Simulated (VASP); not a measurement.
# RbBr (Pm-3m) in VASP: elastic constants with PBEsol

Aim: the elastic constants of RbBr with PBEsol.

Program: VASP 6.6.1. These are calculated values, not measurements. Logs are shortened: lines on timing, memory, paths and dates and some standing lists are left out, and cuts for length are marked.

### Step 1. The cell of the first run

Symmetry: Pm-3m, No. 221, cubic system. Conventional cell: a = 4.070 Å, b = 4.070 Å, c = 4.070 Å, α = 90.00°, β = 90.00°, γ = 90.00°. Within 4.6 Å of Rb (site symmetry m-3m) lie 8 Br at 3.52 Å and 6 Rb at 4.07 Å. Within 4.6 Å of Br (site symmetry m-3m) lie 8 Rb at 3.52 Å and 6 Br at 4.07 Å.

### Step 2. Elastic constants, PBEsol

The input, INCAR:

```
  PREC = Accurate
  ENCUT = 600
  EDIFF = 1E-8
  ISMEAR = 0
  SIGMA = 0.01
  LREAL = False
  LASPH = True
  NELM = 80
  ALGO = Normal
  ISIF = 3
  LWAVE = False
  LCHARG = False
  GGA = PS
  NBANDS = 15
  IBRION = 6
  NFREE = 2
  POTIM = 0.015
  NSW = 1
```

The input, KPOINTS:

```
Automatic mesh
0
Gamma
  6 6 6
```

The input, POSCAR:

```
RbBr
1.0
    4.0700890948      0.0000000000      0.0000000000
    0.0000000000      4.0700890948      0.0000000000
    0.0000000000      0.0000000000      4.0700890948
Rb Br
1 1
Direct
    0.0000000000      0.0000000000      0.0000000000
    0.5000000000      0.5000000000      0.5000000000
```

Potentials or basis: VASP PAW PBE potentials, release 64 (Rb_sv, Br).

Run with:

```sh
cat potpaw_PBE.64/Rb_sv/POTCAR potpaw_PBE.64/Br/POTCAR > POTCAR
mpirun -np 1 vasp_std > vasp.out
```

OUTCAR:

```text
PREC = Accurate
   ENCUT = 600
   EDIFF = 1E-8
   ISMEAR = 0
   LREAL = False
   LASPH = True
   NELM = 80
   ISIF = 3
   GGA = PS
   IBRION = 6
   NFREE = 2
   POTIM = 0.015
   NSW = 1

 ion  position               nearest neighbor table
   1  0.000  0.000  0.000-   2 3.52   2 3.52   2 3.52   2 3.52   2 3.52   2 3.52   2 3.52   2 3.52

   2  0.500  0.500  0.500-   1 3.52   1 3.52   1 3.52   1 3.52   1 3.52   1 3.52   1 3.52   1 3.52

  LATTYP: Found a simple cubic cell.
 ALAT       =     4.0700890948

  Lattice vectors:

 A1 = (   4.0700890948,   0.0000000000,   0.0000000000)
 A2 = (   0.0000000000,   4.0700890948,   0.0000000000)
 A3 = (   0.0000000000,   0.0000000000,   4.0700890948)

Analysis of symmetry for initial positions (statically):
=====================================================================
 Subroutine PRICEL returns:
 Original cell was already a primitive cell.

 Routine SETGRP: Setting up the symmetry group for a
 simple cubic supercell.

 Subroutine GETGRP returns: Found 48 space group operations
 (whereof 48 operations were pure point group operations)
 out of a pool of 48 trial point group operations.

The static configuration has the point symmetry O_h .

Analysis of symmetry for dynamics (positions and initial velocities):
=====================================================================
 Subroutine PRICEL returns:
 Original cell was already a primitive cell.

 Routine SETGRP: Setting up the symmetry group for a
 simple cubic supercell.

 Subroutine GETGRP returns: Found 48 space group operations
 (whereof 48 operations were pure point group operations)
 out of a pool of 48 trial point group operations.

The dynamic configuration has the point symmetry O_h .

 Subroutine INISYM returns: Found 48 space group operations
 (whereof 48 operations are pure point group operations),
 and found     1 'primitive' translations

----------------------------------------------------------------------------------------

                                     Primitive cell

  volume of cell :      67.4236

  direct lattice vectors                    reciprocal lattice vectors
     4.070089095  0.000000000  0.000000000     0.245694867  0.000000000  0.000000000
     0.000000000  4.070089095  0.000000000     0.000000000  0.245694867  0.000000000
     0.000000000  0.000000000  4.070089095     0.000000000  0.000000000  0.245694867

  length of vectors
     4.070089095  4.070089095  4.070089095     0.245694867  0.245694867  0.245694867

  position of ions in fractional coordinates (direct lattice)
     0.000000000  0.000000000  0.000000000
     0.500000000  0.500000000  0.500000000

  ion indices of the primitive-cell ions
   primitive index   ion index
                 1           1
                 2           2

----------------------------------------------------------------------------------------

 KPOINTS: Automatic mesh

Automatic generation of k-mesh.
 Grid dimensions read from file:
 generate k-points for:    6    6    6

 Generating k-lattice:

  Cartesian coordinates                     Fractional coordinates (reciprocal lattice)
     0.040949145  0.000000000  0.000000000     0.166666667  0.000000000  0.000000000
     0.000000000  0.040949145  0.000000000     0.000000000  0.166666667  0.000000000
     0.000000000  0.000000000  0.040949145     0.000000000  0.000000000  0.166666667

  Length of vectors
     0.040949145  0.040949145  0.040949145

  Shift w.r.t. Gamma in fractional coordinates (k-lattice)
[... 104 lines left out ...]
  -------------------------------------------------------------------------------------
  Total        0.0371721      0.0371721      0.0371721      0.0000000      0.0000000      0.0000000
  in kB        0.8833147      0.8833147      0.8833147      0.0000000      0.0000000      0.0000000
  external PRESSURE =       0.8833147 kB  Pullay stress =       0.0000000 kB
[... 89 lines left out ...]
  FREE ENERGIE OF THE ION-ELECTRON SYSTEM (eV)
  ---------------------------------------------------
  free  energy   TOTEN  =        -6.2986310097 eV

  energy  without entropy=       -6.2986310097  energy(sigma->0) =       -6.29863101

[... ionic steps 4 to 14 ...]

--------------------------------------- Ionic step       15  -------------------------------------------

 number of electron      15.9999999 magnetization

------------------------ aborting loop because EDIFF is reached ----------------------------------------
[... 67 lines left out ...]
--------------------------------------- Ionic step       17  -------------------------------------------

 number of electron      16.0000000 magnetization

 Free energy of the ion-electron system (eV)
  ---------------------------------------------------
  ext. energy  EPLUGINS =         0.00000000
  ---------------------------------------------------
  free energy    TOTEN  =        -6.30091653 eV

  energy without entropy =       -6.30091653  energy(sigma->0) =       -6.30091653

 E-fermi :  -0.5056     XC(G=0):  -8.3002

 val. band max:       -0.5680419460   @ k =   0.0000   0.5000   0.5000
 cond. band min:       3.4719793658   @ k =   0.0000   0.0000   0.0000
 fundamental gap:      4.0400213118
 Fermi energy:        -0.5055890177

 k-point     1 :       0.0000    0.0000    0.0000
  band No.  band energies     occupation
      1     -25.5404      2.00000
      2     -13.2770      2.00000
      3      -9.5262      2.00000
      4      -9.5262      2.00000
      5      -9.5261      2.00000
      6      -0.7261      2.00000
      7      -0.7260      2.00000
      8      -0.7260      2.00000
      9       3.4720      0.00000
     10       4.8374      0.00000
     11       4.8380      0.00000
     12       9.4421      0.00000
     13       9.4426      0.00000
     14       9.4426      0.00000
[... 401 lines left out ...]
      2     -13.2630      2.00000
      3      -9.6193      2.00000
      4      -9.5193      2.00000
      5      -9.4987      2.00000
      6      -1.3927      2.00000
      7      -1.0440      2.00000
      8      -0.7516      2.00000
      9       4.6653      0.00000
     10       5.4304      0.00000
     11       5.8870      0.00000
     12       8.7220      0.00000
     13       8.9456      0.00000
     14      10.0559      0.00000
     15      11.1135      0.00000

 [... further k-points ...]

------------------------ aborting loop because EDIFF is reached ----------------------------------------

  FORCE on cell =-STRESS in cart. coord.  units (eV):
  Direction    XX          YY          ZZ          XY          YZ          ZX
  --------------------------------------------------------------------------------------
  -------------------------------------------------------------------------------------
  Total        0.0374466      0.0377842      0.0377842      0.0000000      0.0000000      0.0000000
  in kB        0.8898392      0.8978615      0.8978615      0.0000000      0.0000000      0.0000000
  external PRESSURE =       0.8951874 kB  Pullay stress =       0.0000000 kB
[... 17 lines left out ...]
  FREE ENERGIE OF THE ION-ELECTRON SYSTEM (eV)
  ---------------------------------------------------
  free  energy   TOTEN  =        -6.3009165328 eV

  energy  without entropy=       -6.3009165328  energy(sigma->0) =       -6.30091653

 INTERNAL STRAIN TENSORS FROM STRAINED CELLS
 ============================================

 INTERNAL STRAIN TENSOR FOR ION    1 for displacements in x,y,z  (eV/Angst):
          X           Y           Z          XY          YZ          ZX
  --------------------------------------------------------------------------------
  x     0.00000     0.00000     0.00000     0.00000     0.00000    -0.00000
  y     0.00000     0.00000     0.00000     0.00000     0.00000     0.00000
  z     0.00000     0.00000     0.00000     0.00000     0.00000     0.00000

 INTERNAL STRAIN TENSORS FROM DISPLACED ATOMS
 ============================================

 INTERNAL STRAIN TENSOR FOR ION    1 for displacements in x,y,z  (eV/Angst):
          X           Y           Z          XY          YZ          ZX
  --------------------------------------------------------------------------------
  x     0.00000     0.00000     0.00000     0.00000     0.00000     0.00000
  y     0.00000     0.00000     0.00000     0.00000     0.00000     0.00000
  z     0.00000     0.00000     0.00000     0.00000     0.00000     0.00000

 INTERNAL STRAIN TENSOR FOR ION    2 for displacements in x,y,z  (eV/Angst):
          X           Y           Z          XY          YZ          ZX
  --------------------------------------------------------------------------------
  x     0.00000     0.00000     0.00000     0.00000     0.00000     0.00000
  y     0.00000     0.00000     0.00000     0.00000     0.00000     0.00000
  z     0.00000     0.00000     0.00000     0.00000     0.00000     0.00000

 Eigenvectors and eigenvalues of the dynamical matrix
 ----------------------------------------------------

   1 f  =    2.273089 THz    14.282240 2PiTHz   75.822090 cm-1     9.400737 meV
             X         Y         Z           dx          dy          dz
      0.000000  0.000000  0.000000     0.695697   -0.000000   -0.000000
      2.035045  2.035045  2.035045    -0.718335    0.000000    0.000000
[... 21 lines left out ...]
   6 f/i=    0.001859 THz     0.011681 2PiTHz    0.062010 cm-1     0.007688 meV
             X         Y         Z           dx          dy          dz
      0.000000  0.000000  0.000000    -0.718335   -0.000000   -0.000000
      2.035045  2.035045  2.035045    -0.695697    0.000000    0.000000

--------------------------------------------------------------------------------------------------------

 ELASTIC MODULI CONTR FROM IONIC RELAXATION (kBar)
 Direction    XX          YY          ZZ          XY          YZ          ZX
 --------------------------------------------------------------------------------
 XX           0.0000      0.0000      0.0000      0.0000      0.0000      0.0000
 YY           0.0000      0.0000      0.0000      0.0000      0.0000      0.0000
 ZZ           0.0000      0.0000      0.0000      0.0000      0.0000      0.0000
 XY           0.0000      0.0000      0.0000      0.0000      0.0000      0.0000
 YZ           0.0000      0.0000      0.0000      0.0000      0.0000      0.0000
 ZX           0.0000      0.0000      0.0000      0.0000      0.0000      0.0000
 --------------------------------------------------------------------------------

 TOTAL ELASTIC MODULI (kBar)
 Direction    XX          YY          ZZ          XY          YZ          ZX
 --------------------------------------------------------------------------------
 XX         376.9414     72.4999     72.4999      0.0000      0.0000     -0.0000
 YY          72.4999    376.9414     72.4999     -0.0000      0.0000     -0.0000
 ZZ          72.4999     72.4999    376.9414      0.0000      0.0000      0.0000
 XY           0.0000     -0.0000      0.0000     75.0535      0.0000      0.0000
 YZ           0.0000      0.0000      0.0000      0.0000     75.0535      0.0000
 ZX          -0.0000     -0.0000      0.0000      0.0000      0.0000     75.0535
 --------------------------------------------------------------------------------
```

Wall time 7 min (1 thread of AMD EPYC 9R45 (Zen 5), shared host); peak memory 0.3 GiB.

What came out:

- Elastic constants C11, C12, C44: 38, 7, 8 GPa
- Voigt bulk modulus: 17 GPa
- Highest phonon frequency at Γ, LO-TO splitting left out: 76 cm⁻¹

Phonon frequencies in cm⁻¹ (negative: imaginary):
| q point | frequencies |
| --- | --- |
| (0.000, 0.000, 0.000) | 0 0 0 76 76 76 |

Elastic tensor in Voigt notation (GPa, in the Cartesian axes of the cell as first typed):
```
38  7  7  0  0  0
 7 38  7  0  0  0
 7  7 38  0  0  0
 0  0  0  8  0  0
 0  0  0  0  8  0
 0  0  0  0  0  8
```

Clamped-ion elastic tensor (GPa):
```
38  7  7  0  0  0
 7 38  7  0  0  0
 7  7 38  0  0  0
 0  0  0  8  0  0
 0  0  0  0  8  0
 0  0  0  0  0  8
```

Note on the elastic constants: the cell is under a pressure of 0.09 GPa, the mean of the first three numbers on the first "in kB" line of OUTCAR. By the convention of its IBRION = 6 tables, VASP leaves the pressure out of the nine constants of the upper-left block (C11, C12, …, C33). The slopes of stress against strain, which give the moduli and decide stability, include it. So 0.09 GPa was added to those nine, and the others, such as C44, are unchanged. The table in the OUTCAR excerpt is as VASP printed it.

Caveat: the PAW data sets were made with another functional, which shifts forces and pressure a little.
